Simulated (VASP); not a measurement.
# SrAl2H2 (P3m1) in VASP: a series of runs, part 2 of 3

VASP 6.6.1. Earlier steps stand in the parts before.

## Step 3: Single point, PBEsol (all Sr atoms moved +0.087 Å, as atom 1 along Cartesian [0 0 1])

INCAR

```
SYSTEM = SrAl2H2
  PREC = Accurate
  ENCUT = 520
  EDIFF = 1E-6
  ISMEAR = 0
  SIGMA = 0.15
  LREAL = .FALSE.
  LASPH = .TRUE.
  NELM = 100
  ALGO = Normal
  ISIF = 2
  LWAVE = .FALSE.
  LCHARG = .FALSE.
  GGA = PS
  NBANDS = 17
```

KPOINTS

```
Automatic mesh
0
G
  12 12 10
  0 0 0
```

POSCAR

```
SrAl2H2
1.0
    4.5252979390      0.0000000000      0.0000000000
   -2.2626489695      3.9190229748      0.0000000000
    0.0000000000      0.0000000000      4.7214000000
Sr Al H
1 2 2
Direct
    0.0000000000      0.0000000000      0.0185326386
    0.3333333333      0.6666666667      0.4589000000
    0.6666666667      0.3333333333      0.5411000000
    0.3333333333      0.6666666667      0.0976000000
    0.6666666667      0.3333333333      0.9024000000
```

Potentials or basis: VASP PAW PBE potentials, release 64 (Sr_sv, Al, H).

On the command line:

```console
$ cat potpaw_PBE.64/Sr_sv/POTCAR potpaw_PBE.64/Al/POTCAR potpaw_PBE.64/H/POTCAR > POTCAR
$ mpirun -np 1 vasp_std > vasp.out
```

OUTCAR:

```text
SYSTEM = SrAl2H2
   PREC = Accurate
   ENCUT = 520
   EDIFF = 1E-6
   ISMEAR = 0
   LREAL = .FALSE.
   LASPH = .TRUE.
   NELM = 100
   ISIF = 2
   GGA = PS

 ion  position               nearest neighbor table
   1  0.000  0.000  0.019-   4 2.64   4 2.64   4 2.64   5 2.67   5 2.67   5 2.67   2 3.34   2 3.34
                             2 3.34   3 3.45   3 3.45   3 3.45   3 3.59   3 3.59   3 3.59   2 3.72
   2  0.333  0.667  0.459-   4 1.71   3 2.64   3 2.64   3 2.64   1 3.34   1 3.34   1 3.34   1 3.72
                             1 3.72   1 3.72
   3  0.667  0.333  0.541-   5 1.71   2 2.64   2 2.64   2 2.64   1 3.45   1 3.45   1 3.45   1 3.59
                             1 3.59   1 3.59
   4  0.333  0.667  0.098-   2 1.71   1 2.64   1 2.64   1 2.64
   5  0.667  0.333  0.902-   3 1.71   1 2.67   1 2.67   1 2.67

  LATTYP: Found a hexagonal cell.
 ALAT       =     4.5252979390
 C/A-ratio  =     1.0433346188

  Lattice vectors:

 A1 = (   4.5252979390,   0.0000000000,   0.0000000000)
 A2 = (  -2.2626489695,   3.9190229748,   0.0000000000)
 A3 = (   0.0000000000,   0.0000000000,   4.7214000000)

Analysis of symmetry for initial positions (statically):
=====================================================================
 Subroutine PRICEL returns:
 Original cell was already a primitive cell.

 Routine SETGRP: Setting up the symmetry group for a
 hexagonal supercell.

 Subroutine GETGRP returns: Found  6 space group operations
 (whereof  6 operations were pure point group operations)
 out of a pool of 24 trial point group operations.

The static configuration has the point symmetry C_3v.

Analysis of symmetry for dynamics (positions and initial velocities):
=====================================================================
 Subroutine PRICEL returns:
 Original cell was already a primitive cell.

[... 134 lines left out ...]
  volume/ion in A,a.u.               =      16.75       113.01
  Fermi-wavevector in a.u.,A,eV,Ry     =   0.980694  1.853244 13.085562  0.961762
  Thomas-Fermi vector in A             =   2.111644
   LORBIT       =      0    0 simple, 1 ext, 2 COOP (PROOUT), +10 PAW based schemes
   GGA     = PS    functional components
   LHFCALC =     F    Hartree Fock is set to
   AEXX    =    0.0000 exact exchange contribution
   IVDW    =     0    specifies the selected vdW correction
   LEPSILON=     F    determine dielectric tensor
   LRPA    =     F    only Hartree local field effects (RPA)
 non-spin polarized calculation
 Gauss-broadening in eV      SIGMA  =   0.15
  energy-cutoff  :      520.00
  volume of cell :       83.73
 maximum number of plane-waves:      2292
 NGX is ok and might be reduce to    36
   NGX = 17   NGY = 17   NGZ = 17

 number of electron      17.9999999 magnetization

 Free energy of the ion-electron system (eV)
  ---------------------------------------------------
  ext. energy  EPLUGINS =         0.00000000
  ---------------------------------------------------
  free energy    TOTEN  =       -18.13780745 eV

  energy without entropy =      -18.13480199  energy(sigma->0) =      -18.13630472

 E-fermi :   3.9853     XC(G=0):  -9.1987

 val. band max:        3.9444894772   @ k =   0.4167   0.0000   0.1000
 cond. band min:       4.0325658498   @ k =   0.0833   0.0000   0.4000
 fundamental gap:      0.0880763726
 Fermi energy:         3.9852834938

 k-point     1 :       0.0000    0.0000    0.0000
  band No.  band energies     occupation
      1     -31.6246      2.00000
      2     -13.6808      2.00000
      3     -13.6342      2.00000
      4     -13.6342      2.00000
      5      -4.7390      2.00000
      6      -0.1998      2.00000
[... 457 lines left out ...]
      4     -13.6406      2.00000
      5      -4.3948      2.00000
      6      -0.7251      2.00000
[... 9 lines left out ...]
     16       8.6162      0.00000
     17       8.8524      0.00000

 [... further k-points ...]

------------------------ aborting loop because EDIFF is reached ----------------------------------------

  FORCE on cell =-STRESS in cart. coord.  units (eV):
  Direction    XX          YY          ZZ          XY          YZ          ZX
  --------------------------------------------------------------------------------------
  -------------------------------------------------------------------------------------
  Total       -0.6712865     -0.6712865     -0.4611318      0.0000000     -0.0000000      0.0000000
  in kB      -12.8446632    -12.8446632     -8.8234799      0.0000000     -0.0000000      0.0000000
  external PRESSURE =     -11.5042688 kB  Pullay stress =       0.0000000 kB

 VOLUME and BASIS-vectors are now :
 -----------------------------------------------------------------------------
  energy-cutoff  :      520.00
  volume of cell :       83.73
      direct lattice vectors                 reciprocal lattice vectors
     4.525297939  0.000000000  0.000000000     0.220979925  0.127582819  0.000000000
    -2.262648969  3.919022975  0.000000000     0.000000000  0.255165639  0.000000000
     0.000000000  0.000000000  4.721400000     0.000000000  0.000000000  0.211801584

 POSITION                                       TOTAL-FORCE (eV/Angst)
 -----------------------------------------------------------------------------------
      0.00000      0.00000      0.08750        -0.000000     -0.000000     -0.200401
     -0.00000      2.61268      2.16665         0.000000     -0.000000      0.289831
      2.26265      1.30634      2.55475         0.000000      0.000000     -0.093783
     -0.00000      2.61268      0.46081        -0.000000      0.000000     -0.134007
      2.26265      1.30634      4.26059        -0.000000     -0.000000      0.138361
 -----------------------------------------------------------------------------------
    total drift:                                0.000000     -0.000000      0.000111

  FREE ENERGIE OF THE ION-ELECTRON SYSTEM (eV)
  ---------------------------------------------------
  free  energy   TOTEN  =       -18.1378074491 eV

  energy  without entropy=      -18.1348019909  energy(sigma->0) =      -18.13630472
```

OSZICAR:

```text
N       E                     dE             d eps       ncg     rms          rms(c)
DAV:   1     0.446781647667E+02    0.44678E+02   -0.76140E+03  5508   0.912E+02
DAV:   2    -0.156819867344E+02   -0.60360E+02   -0.58218E+02  6982   0.164E+02
DAV:   3    -0.187076992814E+02   -0.30257E+01   -0.30129E+01  9212   0.297E+01
DAV:   4    -0.187588519157E+02   -0.51153E-01   -0.51132E-01  7470   0.360E+00
DAV:   5    -0.187598731125E+02   -0.10212E-02   -0.10211E-02  8611   0.461E-01    0.143E+01
DAV:   6    -0.182781459410E+02    0.48173E+00   -0.28608E-01  6995   0.311E+00    0.828E+00
DAV:   7    -0.181403062750E+02    0.13784E+00   -0.62307E-01  7195   0.434E+00    0.206E+00
DAV:   8    -0.181449565326E+02   -0.46503E-02   -0.68376E-02  6511   0.131E+00    0.237E+00
DAV:   9    -0.181471442563E+02   -0.21877E-02   -0.21322E-03  8160   0.271E-01    0.204E+00
DAV:  10    -0.181625869289E+02   -0.15443E-01   -0.12386E-01  7010   0.217E+00    0.110E+01
DAV:  11    -0.181417556086E+02    0.20831E-01   -0.37355E-02  6373   0.137E+00    0.527E+00
DAV:  12    -0.181378864325E+02    0.38692E-02   -0.20358E-02  8797   0.823E-01    0.980E-01
DAV:  13    -0.181378842614E+02    0.21711E-05   -0.67970E-04  6972   0.168E-01    0.759E-01
DAV:  14    -0.181378056573E+02    0.78604E-04   -0.28863E-04  8095   0.980E-02    0.483E-02
DAV:  15    -0.181378070507E+02   -0.13934E-05   -0.27704E-05  8067   0.285E-02    0.211E-02
DAV:  16    -0.181378074491E+02   -0.39839E-06   -0.75226E-07  4950   0.538E-03
   1 F= -.18137807E+02 E0= -.18136305E+02  d E =-.300546E-02
```

stdout:

```text
POSCAR found type information on POSCAR SrAlH
 POSCAR found :  3 types and       5 ions
 scaLAPACK will be used
 -----------------------------------------------------------------------------
|                                                                             |
|                                                                             |
|     You enforced a specific xc type in the INCAR file but a different       |
|     I HOPE YOU KNOW WHAT YOU ARE DOING!                                     |
|                                                                             |
 -----------------------------------------------------------------------------

 LDA part: xc-table for (Slater+PW92), standard interpolation
 POSCAR, INCAR and KPOINTS ok, starting setup
 FFT: planning ... GRIDC
 FFT: planning ... GRID_SOFT
 FFT: planning ... GRID
 WAVECAR not read
 entering main loop
```

It took 2.5 min on 1 thread of AMD EPYC 9R45 (Zen 5), shared host; peak memory 0.35 GiB.

Results:

| Item | Value |
| --- | --- |
| Free energy | -18.1378 eV |
| Pressure | -1.2 GPa |
| Largest force | 0.290 eV/Å |
| Band gap on the k mesh | zero (bands 9 and 10 overlap by 0.60 eV) |

Forces on the atoms (eV/Å):
```
Sr   0.000  0.000 -0.200
Al   0.000  0.000  0.290
Al   0.000  0.000 -0.094
H    0.000  0.000 -0.134
H    0.000  0.000  0.138
```

Caveat: the cell differs from its parent crystal (all Sr atoms moved +0.087 Å, as atom 1 along Cartesian [0 0 1]); the PAW data sets were made with another functional, which shifts forces and pressure a little.

## Step 4: Single point, PBEsol (all Sr atoms moved +0.062 Å, as atom 1 along Cartesian [0 0 1])

INCAR

```
PREC = Accurate ; ENCUT = 520
EDIFF = 1E-6 ; ISMEAR = 0
SIGMA = 0.15 ; LREAL = False
LASPH = True ; NELM = 80
ALGO = Normal ; ISIF = 2
LWAVE = False ; LCHARG = False
GGA = PS ; NBANDS = 17
```

KPOINTS

```
Automatic mesh
0
Gamma
  12 12 10
```

POSCAR: that of step 3 with these lines changed.

```diff
@@ -8,3 +8,3 @@
 Direct
-    0.0000000000      0.0000000000      0.0185326386
+    0.0000000000      0.0000000000      0.0132375990
     0.3333333333      0.6666666667      0.4589000000
```

On the command line:

```console
$ cat potpaw_PBE.64/Sr_sv/POTCAR potpaw_PBE.64/Al/POTCAR potpaw_PBE.64/H/POTCAR > POTCAR
$ mpirun -np 1 vasp_std > vasp.out
```

Wall time 2.7 min (1 thread of AMD EPYC 9R45 (Zen 5), shared host); peak memory 0.35 GiB.

Results (log left out):

```
Free energy            : -18.1421 eV
Pressure               : -1.2 GPa
Largest force          : 0.263 eV/Å
Band gap on the k mesh : zero (bands 9 and 10 overlap by 0.62 eV)
```

Forces on the atoms (eV/Å):
```
Sr   0.000  0.000 -0.143
Al   0.000  0.000  0.263
Al   0.000  0.000 -0.123
H    0.000  0.000 -0.135
H    0.000  0.000  0.138
```

Stress tensor (GPa, compression positive):
```
-1.32  0.00  0.00
 0.00 -1.32  0.00
 0.00  0.00 -0.93
```

Levels at points of the mesh, in eV from the Fermi level:
```tsv
k point	band 6	band 7	band 8	band 9	band 10	band 11	band 12	band 13
(0.00, 0.00, 0.00)	-4.18	-3.30	-0.53	-0.53	0.41	2.74	2.74	3.80
(0.50, 0.00, 0.00)	-6.33	-2.83	-1.86	-0.98	-0.18	2.06	2.39	2.74
(0.00, 0.00, 0.50)	-6.85	-2.37	0.43	0.43	1.13	1.13	1.61	1.84
(0.50, 0.00, 0.50)	-5.61	-4.08	-3.67	-1.33	1.41	2.65	3.77	4.69
```

Caveat: the cell differs from its parent crystal (all Sr atoms moved +0.062 Å, as atom 1 along Cartesian [0 0 1]); the PAW data sets were made with another functional, which shifts forces and pressure a little.

(Continued in part 3 of 3.)

The gap in the log of VASP goes by the Fermi energy; the results here count the filled bands.